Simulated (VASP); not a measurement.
# CuB18N18 (a cell with a defect) in VASP: notebook

The runs below take CuB18N18 (a cell with a defect) through single point, with PBE.

All numbers are computed with VASP 6.6.1; they aren't measurements. Logs are shortened: lines on timing, memory, paths and dates and some standing lists are left out, and cuts for length are marked.

## Step 1: The cell of the first run

The cell holds a defect, 37 atoms: a = 7.465 Å, b = 7.465 Å, c = 6.495 Å, α = 90.00°, β = 90.00°, γ = 120.00°.

## Step 2: Single point, PBE

Input file INCAR:

```
SYSTEM = CuB18N18
PREC = Accurate
ENCUT = 520
EDIFF = 1E-6
ISMEAR = 0
SIGMA = 0.01
LREAL = Auto
LASPH = .TRUE.
NELM = 120
ALGO = Normal
ISIF = 2
LWAVE = .FALSE.
LCHARG = .FALSE.
GGA = PE
NELECT = 154.0
NBANDS = 102
GGA_COMPAT = .FALSE.
```

Input file KPOINTS:

```
Automatic mesh
0
Gamma
  1 1 1
  0.25 0.25 0.25
```

Input file POSCAR:

```
CuB18N18
1.0
    7.4650312809      0.0000000000      0.0000000000
   -3.7325156404      6.4649067293      0.0000000000
    0.0000000000      0.0000000000      6.4954828800
B N Cu
18 18 1
Direct
    0.1109248694      0.2208302765      0.2402052255
    0.2224084640      0.1125030569      0.7597947745
    0.1108976180      0.5542595710      0.2411935308
    0.2204561642      0.4447767778      0.7576296757
    0.1128771691      0.8885565555      0.2423703243
    0.2224357153      0.7790737624      0.7588064692
    0.4431935229      0.2188500748      0.2424521276
    0.5558636000      0.1124645145      0.7588490023
    0.4407339244      0.5523534993      0.2263618288
    0.5539366602      0.4422320718      0.7740169863
    0.4432469594      0.8884211499      0.2431106202
    0.5541694003      0.7807688296      0.7731408527
    0.7774697333      0.2208688188      0.2411509977
    0.8901398105      0.1144832585      0.7575478724
    0.7791639331      0.5525645037      0.2268591473
    0.8900863739      0.4449121834      0.7568893798
    0.7793966731      0.8911012616      0.2259830137
    0.8925994090      0.7809798340      0.7736381712
    0.1118274491      0.2231517534      0.7548304370
    0.2215058842      0.1101815799      0.2451695630
    0.1118026435      0.5565970320      0.7534545700
    0.2207107827      0.4430485837      0.2373325503
    0.1126225506      0.8902847496      0.7626674497
    0.2215306898      0.7767363013      0.2465454300
    0.4445998193      0.2222467768      0.7628097312
    0.5549618502      0.1101130640      0.2464998797
    0.4444781449      0.5562161208      0.7717044444
    0.5546561831      0.4428169301      0.2283787767
    0.4446877273      0.8903256975      0.7616782285
    0.5546958948      0.7769450534      0.2292438300
    0.7783714832      0.2232202693      0.7535001203
    0.8887335140      0.1110865565      0.2371902688
    0.7786374385      0.5563882799      0.7707561700
    0.8886456060      0.4430076359      0.2383217715
    0.7786771503      0.8905164032      0.7716212233
    0.8888551884      0.7771172125      0.2282955556
    0.6666666667      0.6666666667      0.5000000000
```

Potentials or basis: VASP PAW PBE potentials, release 64 (B, N, Cu).

Started as:

```console
$ cat potpaw_PBE.64/B/POTCAR potpaw_PBE.64/N/POTCAR potpaw_PBE.64/Cu/POTCAR > POTCAR
$ mpirun -np 1 vasp_std > vasp.out
```

OUTCAR:

```text
SYSTEM = CuB18N18
   PREC = Accurate
   ENCUT = 520
   EDIFF = 1E-6
   ISMEAR = 0
   LREAL = Auto
   LASPH = .TRUE.
   NELM = 120
   ISIF = 2
   GGA = PE
   NELECT = 154.0

 ion  position               nearest neighbor table
   1  0.111  0.221  0.240-  20 1.43  32 1.44  22 1.44
   2  0.222  0.113  0.760-  19 1.43  25 1.44  23 1.44
   3  0.111  0.554  0.241-  22 1.43  34 1.44  24 1.44
   4  0.220  0.445  0.758-  21 1.43  19 1.43  27 1.45
   5  0.113  0.889  0.242-  24 1.43  20 1.43  36 1.45
   6  0.222  0.779  0.759-  23 1.43  29 1.44  21 1.44
   7  0.443  0.219  0.242-  26 1.43  20 1.43  28 1.45
   8  0.556  0.112  0.759-  25 1.43  29 1.44  31 1.44
   9  0.441  0.552  0.226-  22 1.42  28 1.44  30 1.45  37 2.30
  10  0.554  0.442  0.774-  25 1.42  27 1.44  33 1.45  37 2.30
  11  0.443  0.888  0.243-  26 1.43  24 1.43  30 1.44
  12  0.554  0.781  0.773-  29 1.42  35 1.45  27 1.45  37 2.30
  13  0.777  0.221  0.241-  32 1.43  34 1.44  26 1.44
  14  0.890  0.114  0.758-  31 1.43  19 1.43  35 1.45
  15  0.779  0.553  0.227-  34 1.42  28 1.45  36 1.45  37 2.30
  16  0.890  0.445  0.757-  31 1.43  21 1.43  33 1.44
  17  0.779  0.891  0.226-  32 1.42  36 1.44  30 1.45  37 2.30
[... 4 lines left out ...]
  22  0.221  0.443  0.237-   9 1.42   3 1.43   1 1.44
  23  0.113  0.890  0.763-  18 1.42   6 1.43   2 1.44
  24  0.222  0.777  0.247-   5 1.43  11 1.43   3 1.44
  25  0.445  0.222  0.763-  10 1.42   8 1.43   2 1.44
  26  0.555  0.110  0.246-   7 1.43  11 1.43  13 1.44
  27  0.444  0.556  0.772-  10 1.44   4 1.45  12 1.45  37 2.28
  28  0.555  0.443  0.228-   9 1.44   7 1.45  15 1.45  37 2.28
  29  0.445  0.890  0.762-  12 1.42   8 1.44   6 1.44
  30  0.555  0.777  0.229-  11 1.44   9 1.45  17 1.45  37 2.27
  31  0.778  0.223  0.754-  14 1.43  16 1.43   8 1.44
  32  0.889  0.111  0.237-  17 1.42  13 1.43   1 1.44
  33  0.779  0.556  0.771-  16 1.44  18 1.45  10 1.45  37 2.27
  34  0.889  0.443  0.238-  15 1.42  13 1.44   3 1.44
  35  0.779  0.891  0.772-  18 1.44  14 1.45  12 1.45  37 2.28
  36  0.889  0.777  0.228-  17 1.44   5 1.45  15 1.45  37 2.28
  37  0.667  0.667  0.500-  33 2.27  30 2.27  36 2.28  27 2.28  35 2.28  28 2.28  17 2.30  10 2.30
                            18 2.30   9 2.30  12 2.30  15 2.30

  LATTYP: Found a hexagonal cell.
 ALAT       =     7.4650312809
 C/A-ratio  =     0.8701213211

  Lattice vectors:

 A1 = (   7.4650312809,   0.0000000000,   0.0000000000)
 A2 = (  -3.7325156404,   6.4649067293,   0.0000000000)
 A3 = (   0.0000000000,   0.0000000000,   6.4954828800)

Analysis of symmetry for initial positions (statically):
=====================================================================
 Subroutine PRICEL returns:
 Original cell was already a primitive cell.

 Routine SETGRP: Setting up the symmetry group for a
 hexagonal supercell.

 Subroutine GETGRP returns: Found  2 space group operations
 (whereof  1 operations were pure point group operations)
 out of a pool of 24 trial point group operations.

The static configuration has the point symmetry C_1 .
 The point group associated with its full space group is S_2 .

Analysis of symmetry for dynamics (positions and initial velocities):
=====================================================================
 Subroutine PRICEL returns:
 Original cell was already a primitive cell.

 Routine SETGRP: Setting up the symmetry group for a
 hexagonal supercell.

 Subroutine GETGRP returns: Found  2 space group operations
 (whereof  1 operations were pure point group operations)
 out of a pool of 24 trial point group operations.

The dynamic configuration has the point symmetry C_1 .
 The point group associated with its full space group is S_2 .

 Subroutine INISYM returns: Found  2 space group operations
 (whereof  1 operations are pure point group operations),
 and found     1 'primitive' translations

----------------------------------------------------------------------------------------

                                     Primitive cell

  volume of cell :     313.4768

  direct lattice vectors                    reciprocal lattice vectors
     7.465031281  0.000000000  0.000000000     0.133957912  0.077340636  0.000000000
    -3.732515640  6.464906729  0.000000000     0.000000000  0.154681273  0.000000000
     0.000000000  0.000000000  6.495482880     0.000000000  0.000000000  0.153953142

  length of vectors
     7.465031281  7.465031281  6.495482880     0.154681273  0.154681273  0.153953142

  position of ions in fractional coordinates (direct lattice)
     0.110924869  0.220830277  0.240205225
     0.222408464  0.112503057  0.759794775
     0.110897618  0.554259571  0.241193531
     0.220456164  0.444776778  0.757629676
     0.112877169  0.888556556  0.242370324
     0.222435715  0.779073762  0.758806469
[... 29 lines left out ...]
     0.888855188  0.777117213  0.228295556
     0.666666667  0.666666667  0.500000000

  ion indices of the primitive-cell ions
   primitive index   ion index
                 1           1
                 2           2
                 3           3
                 4           4
                 5           5
                 6           6
[... 29 lines left out ...]
                36          36
                37          37

----------------------------------------------------------------------------------------

 KPOINTS: Automatic mesh

Automatic generation of k-mesh.
 Grid dimensions read from file:
 generate k-points for:    1    1    1

 Generating k-lattice:

  Cartesian coordinates                     Fractional coordinates (reciprocal lattice)
     0.133957912  0.077340636  0.000000000     1.000000000  0.000000000  0.000000000
     0.000000000  0.154681273  0.000000000     0.000000000  1.000000000  0.000000000
     0.000000000  0.000000000  0.153953142     0.000000000  0.000000000  1.000000000

  Length of vectors
     0.154681273  0.154681273  0.153953142

  Shift w.r.t. Gamma in fractional coordinates (k-lattice)
     0.250000000  0.250000000  0.250000000

 Subroutine IBZKPT returns following result:
 ===========================================

 Found      6 irreducible k-points:

 Following reciprocal coordinates:
            Coordinates               Weight
  0.250000  0.250000  0.250000      2.000000
 -0.250000  0.500000  0.250000      2.000000
  0.500000  0.250000  0.250000      2.000000
 -0.250000 -0.250000  0.250000      2.000000
  0.250000  0.500000  0.250000      2.000000
  0.500000 -0.250000  0.250000      2.000000
   k-points           NKPTS =      6   k-points in BZ     NKDIM =      6   number of bands    NBANDS=    102
   number of dos      NEDOS =    301   number of ions     NIONS =     37
   total plane-waves  NPLWV = 150528
   dimension x,y,z NGX =    56 NGY =   56 NGZ =   48
   dimension x,y,z NGXF=   112 NGYF=  112 NGZF=   96
   ions per type =              18  18   1
   NGX,Y,Z   is equivalent  to a cutoff of  12.47, 12.47, 12.29 a.u.
   NGXF,Y,Z  is equivalent  to a cutoff of  24.94, 24.94, 24.57 a.u.
 SYSTEM =  CuB18N18
   PREC   = accura    normal or accurate (medium, high low for compatibility)
   ISTART =      0    job   : 0-new  1-cont  2-samecut
   ICHARG =      2    charge: 1-file 2-atom 10-const
   ISPIN  =      1    spin polarized calculation?
   LNONCOLLINEAR =      F non collinear calculations
   LSORBIT =      F    spin-orbit coupling
   LASPH  =      T    aspherical Exc in radial PAW
   ENCUT  =  520.0 eV  38.22 Ry    6.18 a.u.  13.88 13.88 12.08*2*pi/ulx,y,z
   NELM   =    120;   NELMIN=  2; NELMDL= -5     # of ELM steps
   EDIFF  = 0.1E-05   stopping-criterion for ELM
   LREAL  =      T    real-space projection
   EDIFFG = 0.1E-04   stopping-criterion for IOM
   NSW    =      0    number of steps for IOM
   IBRION =     -1    ionic relax: 0-MD 1-quasi-New 2-CG
   NFREE  =      0    steps in history (QN), initial steepest desc. (CG)
   ISIF   =      2    stress and relaxation
   ISYM   =      2    0-nonsym 1-usesym 2-fastsym
   POTIM  = 0.5000    time-step for ionic-motion
   TEBEG  =    0.0;   TEEND  =   0.0 temperature during run
   PSTRESS=    0.0 pullay stress
   NELECT =     154.0000    total number of electrons
   NUPDOWN=      -1.0000    fix difference up-down
   EMIN   =  10.00;   EMAX   =-10.00  energy-range for DOS
   EFERMI =   0.00;   METHOD = LEGACY
   ISMEAR =     0;   SIGMA  =   0.01  broadening in eV -4-tet -1-fermi 0-gaus
   EFERMI_NEDOS =   21; number of points for ismear=-14 and -15
   IALGO  =     38    algorithm
   IMIX   =      4    mixing-type and parameters
     AMIX     =   0.40;   BMIX     =  1.00
     AMIX_MAG =   1.60;   BMIX_MAG =  1.00
  volume/ion in A,a.u.               =       8.47        57.17
  Fermi-wavevector in a.u.,A,eV,Ry     =   1.291754  2.441062 22.703083  1.668629
  Thomas-Fermi vector in A             =   2.423505
   LORBIT       =      0    0 simple, 1 ext, 2 COOP (PROOUT), +10 PAW based schemes
   GGA     = PE    functional components
   LHFCALC =     F    Hartree Fock is set to
   AEXX    =    0.0000 exact exchange contribution
   IVDW    =     0    specifies the selected vdW correction
   LEPSILON=     F    determine dielectric tensor
   LRPA    =     F    only Hartree local field effects (RPA)
 non-spin polarized calculation
 Gauss-broadening in eV      SIGMA  =   0.01
  energy-cutoff  :      520.00
  volume of cell :      313.48
 maximum number of plane-waves:      8452
   NGX = 27   NGY = 27   NGZ = 25

 number of electron     153.9999997 magnetization

 Free energy of the ion-electron system (eV)
  ---------------------------------------------------
  ext. energy  EPLUGINS =         0.00000000
  ---------------------------------------------------
  free energy    TOTEN  =      -322.09686378 eV

  energy without entropy =     -322.09686378  energy(sigma->0) =     -322.09686378

 E-fermi :   3.7747     XC(G=0): -10.4941

 val. band max:        3.6611233365   @ k =   0.5000  -0.2500   0.2500
 cond. band min:       7.2073834639   @ k =   0.2500   0.5000   0.2500
 fundamental gap:      3.5462601274
 Fermi energy:         3.7746520767

 k-point     1 :       0.2500    0.2500    0.2500
  band No.  band energies     occupation
      1     -14.7038      2.00000
      2     -14.4165      2.00000
      3     -14.1655      2.00000
      4     -13.9843      2.00000
      5     -13.9096      2.00000
      6     -13.7472      2.00000
[... 541 lines left out ...]
     88       9.6787      0.00000
     89       9.9356      0.00000
 [bands above 89 left out]

------------------------ aborting loop because EDIFF is reached ----------------------------------------

  FORCE on cell =-STRESS in cart. coord.  units (eV):
  Direction    XX          YY          ZZ          XY          YZ          ZX
  --------------------------------------------------------------------------------------
  -------------------------------------------------------------------------------------
  Total       20.4531780     19.3060182      3.4151932     -1.1292577      0.0189216      0.0109826
  in kB      104.5360398     98.6729147     17.4550269     -5.7716277      0.0967081      0.0561320
  external PRESSURE =      73.5546605 kB  Pullay stress =       0.0000000 kB

 VOLUME and BASIS-vectors are now :
 -----------------------------------------------------------------------------
  energy-cutoff  :      520.00
  volume of cell :      313.48
      direct lattice vectors                 reciprocal lattice vectors
     7.465031281  0.000000000  0.000000000     0.133957912  0.077340636  0.000000000
    -3.732515640  6.464906729  0.000000000     0.000000000  0.154681273  0.000000000
     0.000000000  0.000000000  6.495482880     0.000000000  0.000000000  0.153953142

 POSITION                                       TOTAL-FORCE (eV/Angst)
 -----------------------------------------------------------------------------------
      0.00381      1.42765      1.56025        -0.205758      0.122988     -0.007033
      1.24037      0.72732      4.93523         0.205758     -0.122988      0.007033
     -1.24093      3.58324      1.56667        -0.206755      0.109996     -0.004605
     -0.01442      2.87544      4.92117         0.200259     -0.102435      0.008319
     -2.47392      5.74444      1.57431        -0.200259      0.102435     -0.008319
     -1.24742      5.03664      4.92881         0.206755     -0.109996      0.004605
[... 29 lines left out ...]
      3.73473      5.02399      1.48289         0.185280     -0.088359      0.012089
      2.48834      4.30994      3.24774        -0.000000     -0.000000     -0.000000
 -----------------------------------------------------------------------------------
    total drift:                                0.000031      0.000056      0.000011

  FREE ENERGIE OF THE ION-ELECTRON SYSTEM (eV)
  ---------------------------------------------------
  free  energy   TOTEN  =      -322.0968637808 eV

  energy  without entropy=     -322.0968637808  energy(sigma->0) =     -322.09686378
```

Run time: 12 min. Hardware: 1 thread of Intel Xeon Platinum 8259CL at 2.50GHz (Skylake/Cascade Lake), shared host; peak memory 0.44 GiB.

What came out:

```
Free energy   : -322.0969 eV
Largest force : 0.250 eV/Å
```

Forces on the atoms (eV/Å):
```
B   -0.206  0.123 -0.007
B    0.206 -0.123  0.007
B   -0.207  0.110 -0.005
B    0.200 -0.102  0.008
B   -0.200  0.102 -0.008
B    0.207 -0.110  0.005
B   -0.189  0.114 -0.013
B    0.199 -0.101  0.005
B   -0.166  0.105 -0.010
B    0.192 -0.079 -0.005
B   -0.186  0.108  0.008
B    0.158 -0.087  0.041
B   -0.199  0.101 -0.005
B    0.189 -0.114  0.013
B   -0.158  0.087 -0.041
B    0.186 -0.108 -0.008
B   -0.192  0.079  0.005
B    0.166 -0.105  0.010
N   -0.221  0.115 -0.020
N    0.221 -0.115  0.020
N   -0.213  0.105  0.008
N    0.190 -0.121  0.007
N   -0.190  0.121 -0.007
N    0.213 -0.105 -0.008
N   -0.190  0.104 -0.002
N    0.196 -0.120 -0.005
N   -0.185  0.088 -0.012
N    0.155 -0.105  0.013
N   -0.196  0.088 -0.006
N    0.161 -0.069 -0.027
N   -0.196  0.120  0.005
N    0.190 -0.104  0.002
N   -0.161  0.069  0.027
N    0.196 -0.088  0.006
N   -0.155  0.105 -0.013
N    0.185 -0.088  0.012
Cu   0.000  0.000  0.000
```

Caveat: the k points lie up to 0.97 Å⁻¹ apart; the cell carries a net charge on a neutralising background, which shifts energy and pressure; the cell is charged against a uniform background, so pressure and absolute levels hang on convention.

## Step 3: Single point, PBE

Input file INCAR:

```
PREC = Accurate
ENCUT = 520
EDIFF = 1E-6
ISMEAR = 0
SIGMA = 0.01
LREAL = Auto
LASPH = T
NELM = 120
ALGO = Normal
ISIF = 2
LWAVE = F
LCHARG = T
GGA = PE
LELF = T
LVHAR = T
NBANDS = 102
NELECT = 154.0
GGA_COMPAT = F
```

KPOINTS is that of step 2.

POSCAR: that of step 2 with these lines changed.

```diff
@@ -2,5 +2,5 @@
 1.0
-    7.4650312809      0.0000000000      0.0000000000
-   -3.7325156404      6.4649067293      0.0000000000
-    0.0000000000      0.0000000000      6.4954828800
+    7.4650312844      0.0000000000      0.0000000000
+   -3.7325156422      6.4649067324      0.0000000000
+    0.0000000000      0.0000000000      6.4954828762
 B N Cu
```

Potentials or basis: VASP PAW PBE potentials, release 64 (B, N, Cu).

Started as:

```console
$ cat potpaw_PBE.64/B/POTCAR potpaw_PBE.64/N/POTCAR potpaw_PBE.64/Cu/POTCAR > POTCAR
$ mpirun -np 1 vasp_std > vasp.out
```

Wall time 11 min (1 thread of Intel Xeon Platinum 8259CL at 2.50GHz (Skylake/Cascade Lake), shared host); peak memory 0.44 GiB.

It converged, with:

| Property | Result |
| --- | --- |
| Free energy | -322.0969 eV |
| Largest force | 0.250 eV/Å |

Forces on the atoms (eV/Å):
```
B   -0.206  0.123 -0.007
B    0.206 -0.123  0.007
B   -0.207  0.110 -0.005
B    0.200 -0.102  0.008
B   -0.200  0.102 -0.008
B    0.207 -0.110  0.005
B   -0.189  0.114 -0.013
B    0.199 -0.101  0.005
B   -0.166  0.105 -0.010
B    0.192 -0.079 -0.005
B   -0.186  0.108  0.008
B    0.158 -0.087  0.041
B   -0.199  0.101 -0.005
B    0.189 -0.114  0.013
B   -0.158  0.087 -0.041
B    0.186 -0.108 -0.008
B   -0.192  0.079  0.005
B    0.166 -0.105  0.010
N   -0.221  0.115 -0.020
N    0.221 -0.115  0.020
N   -0.213  0.105  0.008
N    0.190 -0.121  0.007
N   -0.190  0.121 -0.007
N    0.213 -0.105 -0.008
N   -0.190  0.104 -0.002
N    0.196 -0.120 -0.005
N   -0.185  0.088 -0.012
N    0.155 -0.105  0.013
N   -0.196  0.088 -0.006
N    0.161 -0.069 -0.027
N   -0.196  0.120  0.005
N    0.190 -0.104  0.002
N   -0.161  0.069  0.027
N    0.196 -0.088  0.006
N   -0.155  0.105 -0.013
N    0.185 -0.088  0.012
Cu   0.000  0.000  0.000
```

Levels at points of the mesh, in eV from the Fermi level:
```csv
k point,band 75,band 76,band 77,band 78,band 79,band 80
"(0.25, 0.25, 0.25)",-1.16,-0.16,-0.13,3.44,3.68,3.72
```

Caveat: the k points lie up to 0.97 Å⁻¹ apart; the cell carries a net charge on a neutralising background, which shifts energy and pressure; the cell is charged against a uniform background, so pressure and absolute levels hang on convention.
